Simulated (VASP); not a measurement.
# ScGa (Cmcm) in VASP: settings compared

Aim: see how the results for ScGa move with the level of theory and the settings. Levels: LDA, PBEsol, BLYP. Tasks: single point.

Everything below comes from runs of VASP 6.6.1. Logs are shortened: lines on timing, memory, paths and dates and some standing lists are left out, and cuts for length are marked.

## (1) The cell of the first run

Symmetry: Cmcm, No. 63, orthorhombic system. Conventional cell: a = 4.022 Å, b = 10.205 Å, c = 3.895 Å, α = 90.00°, β = 90.00°, γ = 90.00°. Sc (site symmetry m2m) has 7 Ga at 2.85 to 3.02 Å and 10 Sc at 3.42 to 4.02 Å within 4.1 Å. Ga (site symmetry m2m) has 2 Ga at 2.58 Å and 7 Sc at 2.85 to 3.02 Å within 3.4 Å.

## (2) Single point, LDA

Input file INCAR:

```
SYSTEM = ScGa
ALGO     = Normal         ! electronic algorithm
EDIFF    = 1E-6           ! SCF threshold, eV
ENCUT    = 520            ! plane-wave cutoff, eV
GGA      = CA             ! functional
ISIF     = 2              ! what is computed and relaxed
ISMEAR   = -1             ! smearing method
LASPH    = .TRUE.         ! aspherical terms in the spheres
LCHARG   = .TRUE.         ! write CHGCAR
LELF     = .TRUE.         ! ELF
LREAL    = .FALSE.        ! projectors in reciprocal space
LVHAR    = .TRUE.       
LWAVE    = .FALSE.        ! write WAVECAR
NBANDS   = 32             ! bands
NELM     = 80             ! most SCF steps
PREC     = Accurate       ! precision mode
SIGMA    = 0.05           ! smearing width, eV
```

Input file KPOINTS:

```
k-points
0
G
  7 7 7
  0 0 0
```

Input file POSCAR:

```
ScGa
1.0
    2.0110000000     -5.1025000000      0.0000000000
    2.0110000000      5.1025000000      0.0000000000
    0.0000000000      0.0000000000      3.8950000000
Sc Ga
2 2
Direct
    0.8620000000      0.1380000000      0.2500000000
    0.1380000000      0.8620000000      0.7500000000
    0.5830000000      0.4170000000      0.2500000000
    0.4170000000      0.5830000000      0.7500000000
```

Potentials or basis: VASP PAW LDA potentials, release 64 (Sc_sv, Ga_d).

The run is started by

```console
cat potpaw_LDA.64/Sc_sv/POTCAR potpaw_LDA.64/Ga_d/POTCAR > POTCAR
mpirun -np 1 vasp_std > vasp.out
```

OUTCAR:

```text
SYSTEM = ScGa
   EDIFF = 1E-6
   ENCUT = 520
   GGA = CA
   ISIF = 2
   ISMEAR = -1
   LASPH = .TRUE.
   LREAL = .FALSE.
   NELM = 80
   PREC = Accurate

 ion  position               nearest neighbor table
   1  0.862  0.138  0.250-   3 2.85   4 2.86   4 2.86   4 2.86   4 2.86   3 3.02   3 3.02   2 3.42
                             2 3.42
   2  0.138  0.862  0.750-   4 2.85   3 2.86   3 2.86   3 2.86   3 2.86   4 3.02   4 3.02   1 3.42
                             1 3.42
   3  0.583  0.417  0.250-   4 2.58   4 2.58   1 2.85   2 2.86   2 2.86   2 2.86   2 2.86   1 3.02
                             1 3.02
   4  0.417  0.583  0.750-   3 2.58   3 2.58   2 2.85   1 2.86   1 2.86   1 2.86   1 2.86   2 3.02
                             2 3.02

  LATTYP: Found a base centered orthorhombic cell.
 ALAT       =     4.0220000000
 B/A-ratio  =     2.5372948782
 C/A-ratio  =     0.9684236698

  Lattice vectors:

 A1 = (   2.0110000000,  -5.1025000000,   0.0000000000)
 A2 = (   2.0110000000,   5.1025000000,   0.0000000000)
 A3 = (   0.0000000000,   0.0000000000,   3.8950000000)

Analysis of symmetry for initial positions (statically):
=====================================================================
 Subroutine PRICEL returns:
 Original cell was already a primitive cell.

 Routine SETGRP: Setting up the symmetry group for a
 base centered orthorhombic supercell.

 Subroutine GETGRP returns: Found  8 space group operations
 (whereof  4 operations were pure point group operations)
 out of a pool of  8 trial point group operations.

The static configuration has the point symmetry C_2h.
 The point group associated with its full space group is D_2h.

Analysis of symmetry for dynamics (positions and initial velocities):
=====================================================================
 Subroutine PRICEL returns:
 Original cell was already a primitive cell.

 Routine SETGRP: Setting up the symmetry group for a
 base centered orthorhombic supercell.

 Subroutine GETGRP returns: Found  8 space group operations
 (whereof  4 operations were pure point group operations)
 out of a pool of  8 trial point group operations.

The dynamic configuration has the point symmetry C_2h.
 The point group associated with its full space group is D_2h.

 Subroutine INISYM returns: Found  8 space group operations
 (whereof  4 operations are pure point group operations),
 and found     1 'primitive' translations

----------------------------------------------------------------------------------------

                                     Primitive cell

  volume of cell :      79.9342

  direct lattice vectors                    reciprocal lattice vectors
     2.011000000 -5.102500000  0.000000000     0.248632521 -0.097991181  0.000000000
     2.011000000  5.102500000  0.000000000     0.248632521  0.097991181  0.000000000
     0.000000000  0.000000000  3.895000000     0.000000000  0.000000000  0.256739409

  length of vectors
     5.484489698  5.484489698  3.895000000     0.267245958  0.267245958  0.256739409

  position of ions in fractional coordinates (direct lattice)
     0.862000000  0.138000000  0.250000000
     0.138000000  0.862000000  0.750000000
     0.583000000  0.417000000  0.250000000
     0.417000000  0.583000000  0.750000000

  ion indices of the primitive-cell ions
   primitive index   ion index
                 1           1
                 2           2
                 3           3
                 4           4

----------------------------------------------------------------------------------------

 KPOINTS: k-points

Automatic generation of k-mesh.
 Grid dimensions read from file:
 generate k-points for:    7    7    7

 Generating k-lattice:

  Cartesian coordinates                     Fractional coordinates (reciprocal lattice)
     0.035518932 -0.013998740  0.000000000     0.142857143 -0.000000000  0.000000000
     0.035518932  0.013998740  0.000000000    -0.000000000  0.142857143  0.000000000
     0.000000000  0.000000000  0.036677058     0.000000000  0.000000000  0.142857143

  Length of vectors
     0.038177994  0.038177994  0.036677058

  Shift w.r.t. Gamma in fractional coordinates (k-lattice)
     0.000000000  0.000000000  0.000000000

 Subroutine IBZKPT returns following result:
 ===========================================

 Found     64 irreducible k-points:

 Following reciprocal coordinates:
            Coordinates               Weight
  0.000000  0.000000  0.000000      1.000000
  0.142857  0.000000  0.000000      4.000000
  0.285714 -0.000000  0.000000      4.000000
  0.428571  0.000000  0.000000      4.000000
  0.142857  0.142857  0.000000      2.000000
  0.285714  0.142857  0.000000      4.000000
[... 16 lines left out ...]
  0.428571  0.142857  0.142857      8.000000
 -0.428571  0.142857  0.142857      8.000000
 [... further k-points ...]
   k-points           NKPTS =     64   k-points in BZ     NKDIM =     64   number of bands    NBANDS=     32
   number of dos      NEDOS =    301   number of ions     NIONS =      4
   total plane-waves  NPLWV =  52920
   dimension x,y,z NGX =    42 NGY =   42 NGZ =   30
   dimension x,y,z NGXF=    84 NGYF=   84 NGZF=   60
   ions per type =               2   2
   NGX,Y,Z   is equivalent  to a cutoff of  12.73, 12.73, 12.80 a.u.
   NGXF,Y,Z  is equivalent  to a cutoff of  25.46, 25.46, 25.61 a.u.
 SYSTEM =  ScGa
   PREC   = accura    normal or accurate (medium, high low for compatibility)
   ISTART =      0    job   : 0-new  1-cont  2-samecut
   ICHARG =      2    charge: 1-file 2-atom 10-const
   ISPIN  =      1    spin polarized calculation?
   LNONCOLLINEAR =      F non collinear calculations
   LSORBIT =      F    spin-orbit coupling
   LASPH  =      T    aspherical Exc in radial PAW
   ENCUT  =  520.0 eV  38.22 Ry    6.18 a.u.  10.20 10.20  7.24*2*pi/ulx,y,z
   NELM   =     80;   NELMIN=  2; NELMDL= -5     # of ELM steps
   EDIFF  = 0.1E-05   stopping-criterion for ELM
   LREAL  =      F    real-space projection
   EDIFFG = 0.1E-04   stopping-criterion for IOM
   NSW    =      0    number of steps for IOM
   IBRION =     -1    ionic relax: 0-MD 1-quasi-New 2-CG
   NFREE  =      0    steps in history (QN), initial steepest desc. (CG)
   ISIF   =      2    stress and relaxation
   ISYM   =      2    0-nonsym 1-usesym 2-fastsym
   POTIM  = 0.5000    time-step for ionic-motion
   TEBEG  =    0.0;   TEEND  =   0.0 temperature during run
   PSTRESS=    0.0 pullay stress
   NELECT =      48.0000    total number of electrons
   NUPDOWN=      -1.0000    fix difference up-down
   EMIN   =  10.00;   EMAX   =-10.00  energy-range for DOS
   EFERMI =   0.00;   METHOD = LEGACY
   ISMEAR =    -1;   SIGMA  =   0.05  broadening in eV -4-tet -1-fermi 0-gaus
   EFERMI_NEDOS =   21; number of points for ismear=-14 and -15
   IALGO  =     38    algorithm
   IMIX   =      4    mixing-type and parameters
     AMIX     =   0.40;   BMIX     =  1.00
     AMIX_MAG =   1.60;   BMIX_MAG =  1.00
  volume/ion in A,a.u.               =      19.98       134.86
  Fermi-wavevector in a.u.,A,eV,Ry     =   1.381161  2.610016 25.954562  1.907606
  Thomas-Fermi vector in A             =   2.505971
   LORBIT       =      0    0 simple, 1 ext, 2 COOP (PROOUT), +10 PAW based schemes
   GGA     = CA    functional components
   LHFCALC =     F    Hartree Fock is set to
   AEXX    =    0.0000 exact exchange contribution
   IVDW    =     0    specifies the selected vdW correction
   LEPSILON=     F    determine dielectric tensor
   LRPA    =     F    only Hartree local field effects (RPA)
 non-spin polarized calculation
  energy-cutoff  :      520.00
  volume of cell :       79.93
 maximum number of plane-waves:      2191
 NGX is ok and might be reduce to    42
   NGX = 21   NGY = 21   NGZ = 15

 number of electron      47.9999996 magnetization

 Free energy of the ion-electron system (eV)
  ---------------------------------------------------
  ext. energy  EPLUGINS =         0.00000000
  ---------------------------------------------------
  free energy    TOTEN  =       -23.21855508 eV

  energy without entropy =      -23.18523426  energy(sigma->0) =      -23.20189467

 E-fermi :   4.4927     XC(G=0): -10.9865

 val. band max:        4.4832175153   @ k =  -0.4286   0.4286   0.2857
 cond. band min:       4.4931299158   @ k =   0.4286   0.1429   0.4286
 fundamental gap:      0.0099124005
 Fermi energy:         4.4927231901

 k-point     1 :       0.0000    0.0000    0.0000
  band No.  band energies     occupation
      1     -44.3830      2.00000
      2     -44.3595      2.00000
      3     -23.4359      2.00000
      4     -23.3549      2.00000
      5     -23.3422      2.00000
      6     -23.3317      2.00000
[... 24 lines left out ...]
     31       7.5414      0.00000
     32       9.1476      0.00000

 k-point     2 :       0.1429    0.0000    0.0000
  band No.  band energies     occupation
      1     -44.3818      2.00000
      2     -44.3600      2.00000
      3     -23.4329      2.00000
      4     -23.3630      2.00000
      5     -23.3393      2.00000
      6     -23.3369      2.00000
[... 24 lines left out ...]
     31       7.7947      0.00000
     32       8.0930      0.00000

 k-point     3 :       0.2857   -0.0000    0.0000
  band No.  band energies     occupation
      1     -44.3789      2.00000
      2     -44.3617      2.00000
      3     -23.4271      2.00000
      4     -23.3811      2.00000
      5     -23.3454      2.00000
      6     -23.3319      2.00000
[... 24 lines left out ...]
     31       7.6156      0.00000
     32       8.4300      0.00000

 k-point     4 :       0.4286    0.0000    0.0000
  band No.  band energies     occupation
      1     -44.3761      2.00000
      2     -44.3635      2.00000
      3     -23.4239      2.00000
      4     -23.3962      2.00000
      5     -23.3476      2.00000
      6     -23.3242      2.00000
[... 654 lines left out ...]
     31       7.8098      0.00000
     32       8.2192      0.00000

 k-point    23 :       0.4286    0.1429    0.1429
  band No.  band energies     occupation
      1     -44.3741      2.00000
      2     -44.3648      2.00000
      3     -23.4187      2.00000
      4     -23.3922      2.00000
      5     -23.3573      2.00000
      6     -23.3272      2.00000
[... 24 lines left out ...]
     31       7.5993      0.00000
     32       7.9709      0.00000

 k-point    24 :      -0.4286    0.1429    0.1429
  band No.  band energies     occupation
      1     -44.3755      2.00000
      2     -44.3643      2.00000
      3     -23.4144      2.00000
      4     -23.3866      2.00000
      5     -23.3465      2.00000
      6     -23.3285      2.00000
[... 24 lines left out ...]
     31       7.5238      0.00000
     32       8.0474      0.00000

 [... further k-points ...]

------------------------ aborting loop because EDIFF is reached ----------------------------------------

  FORCE on cell =-STRESS in cart. coord.  units (eV):
  Direction    XX          YY          ZZ          XY          YZ          ZX
  --------------------------------------------------------------------------------------
  -------------------------------------------------------------------------------------
  Total       -2.2699224     -2.4719712     -2.8918945      0.0000000      0.0000000      0.0000000
  in kB      -45.4976597    -49.5474650    -57.9642853      0.0000000      0.0000000      0.0000000
  external PRESSURE =     -51.0031366 kB  Pullay stress =       0.0000000 kB

 VOLUME and BASIS-vectors are now :
 -----------------------------------------------------------------------------
  energy-cutoff  :      520.00
  volume of cell :       79.93
      direct lattice vectors                 reciprocal lattice vectors
     2.011000000 -5.102500000  0.000000000     0.248632521 -0.097991181  0.000000000
     2.011000000  5.102500000  0.000000000     0.248632521  0.097991181  0.000000000
     0.000000000  0.000000000  3.895000000     0.000000000  0.000000000  0.256739409

 POSITION                                       TOTAL-FORCE (eV/Angst)
 -----------------------------------------------------------------------------------
      2.01100     -3.69421      0.97375         0.000000     -0.052360     -0.000000
      2.01100      3.69421      2.92125         0.000000      0.052360     -0.000000
      2.01100     -0.84701      0.97375         0.000000      0.208692      0.000000
      2.01100      0.84701      2.92125         0.000000     -0.208692      0.000000
 -----------------------------------------------------------------------------------
    total drift:                                0.000000     -0.000000     -0.000000

  FREE ENERGIE OF THE ION-ELECTRON SYSTEM (eV)
  ---------------------------------------------------
  free  energy   TOTEN  =       -23.2185550799 eV

  energy  without entropy=      -23.1852342640  energy(sigma->0) =      -23.20189467
```

Wall time 3.1 min (1 thread of Intel Xeon Platinum 8259CL at 2.50GHz (Skylake/Cascade Lake), shared host); peak memory 0.27 GiB.

Results:

```yaml
Free_energy: -23.2186 eV
Pressure: -5.1 GPa
Largest_force: 0.209 eV/Å
Band_gap_on_the_k_mesh: zero (bands 24 and 25 overlap by 0.95 eV)
```

Forces on the atoms (eV/Å):
```
Sc   0.000 -0.052  0.000
Sc   0.000  0.052  0.000
Ga   0.000  0.209  0.000
Ga   0.000 -0.209  0.000
```

Caveat: the cell stands under tension.

## (3) Single point, PBEsol

Input file INCAR:

```
ALGO = Normal
EDIFF = 1E-6
ENCUT = 520
GGA = PS
ISIF = 2
ISMEAR = -1
LASPH = T
LCHARG = F
LREAL = F
LWAVE = F
NBANDS = 32
NELM = 100
PREC = Accurate
SIGMA = 0.05
```

Input file KPOINTS:

```
k-points
0
Gamma
  7 7 7
```

POSCAR is that of step 2.

Potentials or basis: VASP PAW PBE potentials, release 64 (Sc_sv, Ga_d).

The run is started by

```console
cat potpaw_PBE.64/Sc_sv/POTCAR potpaw_PBE.64/Ga_d/POTCAR > POTCAR
mpirun -np 1 vasp_std > vasp.out
```

Wall time 2.8 min (1 thread of Intel Xeon Platinum 8259CL at 2.50GHz (Skylake/Cascade Lake), shared host); peak memory 0.3 GiB.

It converged, with:

```
Free energy            : -22.4557 eV
Pressure               : -2.3 GPa
Largest force          : 0.193 eV/Å
Band gap on the k mesh : zero (bands 24 and 25 overlap by 0.98 eV)
```

Forces on the atoms (eV/Å):
```
Sc   0.000 -0.008  0.000
Sc   0.000  0.008  0.000
Ga   0.000  0.193  0.000
Ga   0.000 -0.193  0.000
```

Stress tensor (GPa, compression positive):
```
-1.83  0.00  0.00
 0.00 -2.13  0.00
 0.00  0.00 -2.99
```

Levels at points of the mesh, in eV from the Fermi level:
| k point | band 20 | band 21 | band 22 | band 23 | band 24 | band 25 | band 26 | band 27 | band 28 | band 29 |
| --- | --- | --- | --- | --- | --- | --- | --- | --- | --- | --- |
| (0.00, 0.00, 0.00) | -4.36 | -1.84 | -0.35 | -0.20 | 0.28 | 0.73 | 1.30 | 1.51 | 2.04 | 2.31 |

Caveat: the PAW data sets were made with another functional, which shifts forces and pressure a little.

## (4) Single point, BLYP

Input file INCAR:

```
SYSTEM = ScGa
PREC = Accurate
ENCUT = 520
EDIFF = 1E-6
ISMEAR = -1
SIGMA = 0.05
LREAL = .FALSE.
LASPH = .TRUE.
NELM = 100
ALGO = Normal
ISIF = 2
LWAVE = .FALSE.
LCHARG = .FALSE.
GGA = B5
ALDAX = 1.0
AGGAX = 1.0
AGGAC = 1.0
ALDAC = 0.0
NBANDS = 32
```

Input file KPOINTS:

```
Automatic mesh
0
G
  7 7 7
  0 0 0
```

POSCAR is that of step 3.

The run is started by

```console
cat potpaw_PBE.64/Sc_sv/POTCAR potpaw_PBE.64/Ga_d/POTCAR > POTCAR
mpirun -np 1 vasp_std > vasp.out
```

Wall time 3.1 min (1 thread of Intel Xeon Platinum 8259CL at 2.50GHz (Skylake/Cascade Lake), shared host); peak memory 0.3 GiB.

Results (log left out):

```
Free energy            : -17.2891 eV
Pressure               : 3.6 GPa
Largest force          : 0.051 eV/Å
Band gap on the k mesh : zero (bands 24 and 25 overlap by 0.97 eV)
```

Forces in eV/Å, atoms in the order of the input:
```
Sc   0.000  0.021  0.000
Sc   0.000 -0.021  0.000
Ga   0.000 -0.051  0.000
Ga   0.000  0.051  0.000
```

Stress tensor (GPa, compression positive):
```
4.33 0.00 0.00
0.00 3.44 0.00
0.00 0.00 3.17
```

Levels at points of the mesh, in eV from the Fermi level:
```csv
k point,band 22,band 23,band 24,band 25,band 26,band 27
"(0.00, 0.00, 0.00)",-0.38,-0.15,0.29,0.75,1.21,1.45
```

Caveat: the cell stands under pressure; the PAW data sets were made with another functional, which shifts forces and pressure a little.

## (5) Summary

```csv
level,potentials or basis,gap on the mesh (eV),pressure (GPa),largest force (eV/Å)
LDA,"VASP PAW LDA potentials, release 64 (Sc_sv, Ga_d)",none,-5.1,0.21
PBEsol,"VASP PAW PBE potentials, release 64 (Sc_sv, Ga_d)",none,-2.3,0.19
BLYP,"VASP PAW PBE potentials, release 64 (Sc_sv, Ga_d)",none,3.6,0.05
```

Alike in all rows: task single point; no spin polarisation; cell as given; k mesh 7 × 7 × 7; cutoff (eV) 520; smearing fermi-dirac 0.05 eV.

Caveats: the PAW data sets were made with another functional, which shifts forces and pressure a little (at least some runs); the cell stands under tension (at least some runs); the cell stands under pressure (at least some runs).

Total energies depend on the potentials used, so only differences within one code and one set of settings carry meaning.
